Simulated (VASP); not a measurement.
# BiRh (P6_3/mmc) in VASP: further runs

BiRh is run at these levels: r2SCAN; tasks: single point.

Program: VASP 6.6.1. These are calculated values, not measurements. Logs are shortened: lines on timing, memory, paths and dates and some standing lists are left out, and cuts for length are marked.

## 1. The cell of the first run

It takes space group P6_3/mmc (No. 194, hexagonal). Conventional cell: a = 4.094 Å, b = 4.094 Å, c = 5.663 Å, α = 90.00°, β = 90.00°, γ = 120.00°. Within 3.7 Å of Bi (site symmetry -6m2) lie 6 Rh at 2.76 Å and 6 Bi at 3.69 Å. Rh (site symmetry -3m) has 6 Bi at 2.76 Å and 2 Rh at 2.83 Å within 3.6 Å.

## 2. Single point, r2SCAN

File POSCAR:

```
BiRh
1.0
    4.0940008647      0.0000000000      0.0000000000
   -2.0470004323      3.5455087519      0.0000000000
    0.0000000000      0.0000000000      5.6630000000
Bi Rh
2 2
Direct
    0.3333333333      0.6666666667      0.2500000000
    0.6666666667      0.3333333333      0.7500000000
    0.0000000000      0.0000000000      0.0000000000
    0.0000000000      0.0000000000      0.5000000000
```

File INCAR.step1:

```
SYSTEM = BiRh
PREC = Accurate
ENCUT = 520
ISMEAR = 0
SIGMA = 0.1
LREAL = .FALSE.
LASPH = .TRUE.
NELM = 80
NBANDS = 38
GGA = PE
ALGO = Normal
EDIFF = 1E-4
LWAVE = .TRUE.
LCHARG = .FALSE.
```

File INCAR.step2:

```
SYSTEM = BiRh
PREC = Accurate
ENCUT = 520
EDIFF = 1E-6
ISMEAR = 0
SIGMA = 0.1
LREAL = .FALSE.
LASPH = .TRUE.
NELM = 80
ALGO = Normal
ISIF = 2
LWAVE = .FALSE.
LCHARG = .FALSE.
METAGGA = R2SCAN
LMIXTAU = .TRUE.
NBANDS = 38
ISTART = 1
```

File KPOINTS:

```
regular mesh
0
G
  12 12 8
  0 0 0
```

Potentials or basis: VASP PAW PBE potentials, release 64 (Bi_d, Rh_pv).

Run with:

```sh
> cat potpaw_PBE.64/Bi_d/POTCAR potpaw_PBE.64/Rh_pv/POTCAR > POTCAR
> cp INCAR.step1 INCAR
> mpirun -np 1 vasp_std > vasp.out
> cp INCAR.step2 INCAR
> mpirun -np 1 vasp_std > vasp.out
```

OUTCAR:

```text
SYSTEM = BiRh
   PREC = Accurate
   ENCUT = 520
   EDIFF = 1E-6
   ISMEAR = 0
   LREAL = .FALSE.
   LASPH = .TRUE.
   NELM = 80
   ISIF = 2
   METAGGA = R2SCAN
   ISTART = 1

 ion  position               nearest neighbor table
   1  0.333  0.667  0.250-   3 2.76   4 2.76   3 2.76   4 2.76   3 2.76   4 2.76   2 3.69   2 3.69
                             2 3.69   2 3.69   2 3.69   2 3.69
   2  0.667  0.333  0.750-   3 2.76   4 2.76   3 2.76   4 2.76   3 2.76   4 2.76   1 3.69   1 3.69
                             1 3.69   1 3.69   1 3.69   1 3.69
   3  0.000  0.000  0.000-   1 2.76   2 2.76   1 2.76   2 2.76   2 2.76   1 2.76   4 2.83   4 2.83

   4  0.000  0.000  0.500-   1 2.76   2 2.76   1 2.76   2 2.76   2 2.76   1 2.76   3 2.83   3 2.83

  LATTYP: Found a hexagonal cell.
 ALAT       =     4.0940008647
 C/A-ratio  =     1.3832434792

  Lattice vectors:

 A1 = (   4.0940008647,   0.0000000000,   0.0000000000)
 A2 = (  -2.0470004323,   3.5455087519,   0.0000000000)
 A3 = (   0.0000000000,   0.0000000000,   5.6630000000)

Analysis of symmetry for initial positions (statically):
=====================================================================
 Subroutine PRICEL returns:
 Original cell was already a primitive cell.

 Routine SETGRP: Setting up the symmetry group for a
 hexagonal supercell.

 Subroutine GETGRP returns: Found 24 space group operations
 (whereof 12 operations were pure point group operations)
 out of a pool of 24 trial point group operations.

The static configuration has the point symmetry D_3d.
 The point group associated with its full space group is D_6h.

Analysis of symmetry for dynamics (positions and initial velocities):
=====================================================================
 Subroutine PRICEL returns:
 Original cell was already a primitive cell.

 Routine SETGRP: Setting up the symmetry group for a
 hexagonal supercell.

 Subroutine GETGRP returns: Found 24 space group operations
 (whereof 12 operations were pure point group operations)
 out of a pool of 24 trial point group operations.

The dynamic configuration has the point symmetry D_3d.
 The point group associated with its full space group is D_6h.

 Subroutine INISYM returns: Found 24 space group operations
 (whereof 12 operations are pure point group operations),
 and found     1 'primitive' translations

----------------------------------------------------------------------------------------

                                     Primitive cell

  volume of cell :      82.2002

  direct lattice vectors                    reciprocal lattice vectors
     4.094000865  0.000000000  0.000000000     0.244259841  0.141023485  0.000000000
    -2.047000432  3.545508752  0.000000000     0.000000000  0.282046970  0.000000000
     0.000000000  0.000000000  5.663000000     0.000000000  0.000000000  0.176584849

  length of vectors
     4.094000865  4.094000865  5.663000000     0.282046970  0.282046970  0.176584849

  position of ions in fractional coordinates (direct lattice)
     0.333333333  0.666666667  0.250000000
     0.666666667  0.333333333  0.750000000
     0.000000000  0.000000000  0.000000000
     0.000000000  0.000000000  0.500000000

  ion indices of the primitive-cell ions
   primitive index   ion index
                 1           1
                 2           2
                 3           3
                 4           4

----------------------------------------------------------------------------------------

 KPOINTS: regular mesh

Automatic generation of k-mesh.
 Grid dimensions read from file:
 generate k-points for:   12   12    8

 Generating k-lattice:

  Cartesian coordinates                     Fractional coordinates (reciprocal lattice)
     0.020354987  0.011751957  0.000000000     0.083333333  0.000000000  0.000000000
     0.000000000  0.023503914  0.000000000     0.000000000  0.083333333  0.000000000
     0.000000000  0.000000000  0.022073106     0.000000000  0.000000000  0.125000000

  Length of vectors
     0.023503914  0.023503914  0.022073106

  Shift w.r.t. Gamma in fractional coordinates (k-lattice)
     0.000000000  0.000000000  0.000000000

 Subroutine IBZKPT returns following result:
 ===========================================

 Found     95 irreducible k-points:

 Following reciprocal coordinates:
            Coordinates               Weight
  0.000000  0.000000  0.000000      1.000000
  0.083333  0.000000  0.000000      6.000000
  0.166667  0.000000  0.000000      6.000000
  0.250000 -0.000000  0.000000      6.000000
  0.333333 -0.000000  0.000000      6.000000
  0.416667 -0.000000  0.000000      6.000000
[... 16 lines left out ...]
  0.250000 -0.000000  0.125000     12.000000
  0.333333 -0.000000  0.125000     12.000000
 [... further k-points ...]
   k-points           NKPTS =     95   k-points in BZ     NKDIM =     95   number of bands    NBANDS=     38
   number of dos      NEDOS =    301   number of ions     NIONS =      4
   total plane-waves  NPLWV =  37800
   dimension x,y,z NGX =    30 NGY =   30 NGZ =   42
   dimension x,y,z NGXF=    60 NGYF=   60 NGZF=   84
   ions per type =               2   2
   NGX,Y,Z   is equivalent  to a cutoff of  12.18, 12.18, 12.33 a.u.
   NGXF,Y,Z  is equivalent  to a cutoff of  24.36, 24.36, 24.66 a.u.
 SYSTEM =  BiRh
   PREC   = accura    normal or accurate (medium, high low for compatibility)
   ISTART =      1    job   : 0-new  1-cont  2-samecut
   ICHARG =      0    charge: 1-file 2-atom 10-const
   ISPIN  =      1    spin polarized calculation?
   LNONCOLLINEAR =      F non collinear calculations
   LSORBIT =      F    spin-orbit coupling
   LASPH  =      T    aspherical Exc in radial PAW
   ENCUT  =  520.0 eV  38.22 Ry    6.18 a.u.   7.61  7.61 10.53*2*pi/ulx,y,z
   NELM   =     80;   NELMIN=  2; NELMDL=  0     # of ELM steps
   EDIFF  = 0.1E-05   stopping-criterion for ELM
   LREAL  =      F    real-space projection
[... 7 lines left out ...]
   TEBEG  =    0.0;   TEEND  =   0.0 temperature during run
   PSTRESS=    0.0 pullay stress
   NELECT =      60.0000    total number of electrons
   NUPDOWN=      -1.0000    fix difference up-down
   EMIN   =  10.00;   EMAX   =-10.00  energy-range for DOS
   EFERMI =   0.00;   METHOD = LEGACY
   ISMEAR =     0;   SIGMA  =   0.10  broadening in eV -4-tet -1-fermi 0-gaus
   EFERMI_NEDOS =   21; number of points for ismear=-14 and -15
   IALGO  =     38    algorithm
   IMIX   =      4    mixing-type and parameters
     AMIX     =   0.40;   BMIX     =  1.00
     AMIX_MAG =   1.60;   BMIX_MAG =  1.00
  volume/ion in A,a.u.               =      20.55       138.68
  Fermi-wavevector in a.u.,A,eV,Ry     =   1.474012  2.785478 29.561516  2.172710
  Thomas-Fermi vector in A             =   2.588835
   LORBIT       =      0    0 simple, 1 ext, 2 COOP (PROOUT), +10 PAW based schemes
   METAGGA = R2SCAN    functional components
   LHFCALC =     F    Hartree Fock is set to
   AEXX    =    0.0000 exact exchange contribution
   IVDW    =     0    specifies the selected vdW correction
   LEPSILON=     F    determine dielectric tensor
   LRPA    =     F    only Hartree local field effects (RPA)
 non-spin polarized calculation
 Gauss-broadening in eV      SIGMA  =   0.10
  energy-cutoff  :      520.00
  volume of cell :       82.20
 maximum number of plane-waves:      2235
   NGX = 15   NGY = 15   NGZ = 21

 number of electron      60.0000006 magnetization

 Free energy of the ion-electron system (eV)
  ---------------------------------------------------
  ext. energy  EPLUGINS =         0.00000000
  ---------------------------------------------------
  free energy    TOTEN  =      -165.99285583 eV

  energy without entropy =     -165.98274270  energy(sigma->0) =     -165.98779927

 E-fermi :   9.9400     XC(G=0): -12.7850

 val. band max:        9.9136470162   @ k =   0.1667   0.1667   0.2500
 cond. band min:       9.9664667869   @ k =   0.4167  -0.0000   0.2500
 fundamental gap:      0.0528197707
 Fermi energy:         9.9400340050

 k-point     1 :       0.0000    0.0000    0.0000
  band No.  band energies     occupation
      1     -37.7299      2.00000
      2     -37.5216      2.00000
      3     -37.5216      2.00000
      4     -37.4943      2.00000
      5     -37.4943      2.00000
      6     -37.4690      2.00000
[... 30 lines left out ...]
     37      17.1080      0.00000
     38      17.1080      0.00000

 k-point     2 :       0.0833    0.0000    0.0000
  band No.  band energies     occupation
      1     -37.7298      2.00000
      2     -37.5220      2.00000
      3     -37.5216      2.00000
      4     -37.4946      2.00000
      5     -37.4944      2.00000
      6     -37.4690      2.00000
[... 30 lines left out ...]
     37      17.0835      0.00000
     38      17.5284      0.00000

 k-point     3 :       0.1667    0.0000    0.0000
  band No.  band energies     occupation
      1     -37.7295      2.00000
      2     -37.5231      2.00000
      3     -37.5218      2.00000
      4     -37.4953      2.00000
      5     -37.4947      2.00000
      6     -37.4691      2.00000
[... 30 lines left out ...]
     37      17.9040      0.00000
     38      17.9345      0.00000

 k-point     4 :       0.2500   -0.0000    0.0000
  band No.  band energies     occupation
      1     -37.7292      2.00000
      2     -37.5245      2.00000
      3     -37.5220      2.00000
      4     -37.4963      2.00000
      5     -37.4952      2.00000
      6     -37.4691      2.00000
[... 30 lines left out ...]
     37      17.3752      0.00000
     38      18.0032      0.00000
[... 703 lines left out ...]
      4     -37.4964      2.00000
      5     -37.4958      2.00000
      6     -37.4791      2.00000
[... 30 lines left out ...]
     37      17.4647      0.00000
     38      18.4866      0.00000

 k-point    23 :       0.2500   -0.0000    0.1250
  band No.  band energies     occupation
      1     -37.7195      2.00000
      2     -37.5235      2.00000
      3     -37.5210      2.00000
      4     -37.4974      2.00000
      5     -37.4962      2.00000
      6     -37.4792      2.00000
[... 30 lines left out ...]
     37      18.3000      0.00000
     38      18.3388      0.00000

 k-point    24 :       0.3333   -0.0000    0.1250
  band No.  band energies     occupation
      1     -37.7191      2.00000
      2     -37.5249      2.00000
      3     -37.5212      2.00000
      4     -37.4984      2.00000
      5     -37.4966      2.00000
      6     -37.4792      2.00000
[... 30 lines left out ...]
     37      17.9851      0.00000
     38      18.2535      0.00000

 [... further k-points ...]

------------------------ aborting loop because EDIFF is reached ----------------------------------------

  FORCE on cell =-STRESS in cart. coord.  units (eV):
  Direction    XX          YY          ZZ          XY          YZ          ZX
  --------------------------------------------------------------------------------------
  -------------------------------------------------------------------------------------
  Total        1.8742982      1.8742982      1.7015212      0.0000000      0.0000000      0.0000000
  in kB       36.5322323     36.5322323     33.1646108      0.0000000      0.0000000      0.0000000
  external PRESSURE =      35.4096918 kB  Pullay stress =       0.0000000 kB

 VOLUME and BASIS-vectors are now :
 -----------------------------------------------------------------------------
  energy-cutoff  :      520.00
  volume of cell :       82.20
      direct lattice vectors                 reciprocal lattice vectors
     4.094000865  0.000000000  0.000000000     0.244259841  0.141023485  0.000000000
    -2.047000432  3.545508752  0.000000000     0.000000000  0.282046970  0.000000000
     0.000000000  0.000000000  5.663000000     0.000000000  0.000000000  0.176584849

 POSITION                                       TOTAL-FORCE (eV/Angst)
 -----------------------------------------------------------------------------------
     -0.00000      2.36367      1.41575        -0.000000     -0.000000      0.000000
      2.04700      1.18184      4.24725         0.000000      0.000000      0.000000
      0.00000      0.00000      0.00000        -0.000000      0.000000      0.000000
      0.00000      0.00000      2.83150        -0.000000      0.000000      0.000000
 -----------------------------------------------------------------------------------
    total drift:                               -0.000000      0.000000     -0.000000

  FREE ENERGIE OF THE ION-ELECTRON SYSTEM (eV)
  ---------------------------------------------------
  free  energy   TOTEN  =      -165.9928558340 eV

  energy  without entropy=     -165.9827426973  energy(sigma->0) =     -165.98779927
```

Run time: 8.9 min. Hardware: 1 thread of AMD EPYC 9R14 (Zen 4), shared host; peak memory 0.34 GiB.

What came out:

```
Free energy            : -165.9929 eV
Pressure               : 3.5 GPa
Band gap on the k mesh : zero (bands 30 and 31 overlap by 2.67 eV)
```

Caveat: the cell stands under pressure; the PAW data sets were made with another functional, which shifts forces and pressure a little; spin-orbit coupling is left out, which moves the levels of the heavy elements.

[end of part 1 of 2]

The gap in the log of VASP goes by the Fermi energy; the results here count the filled bands.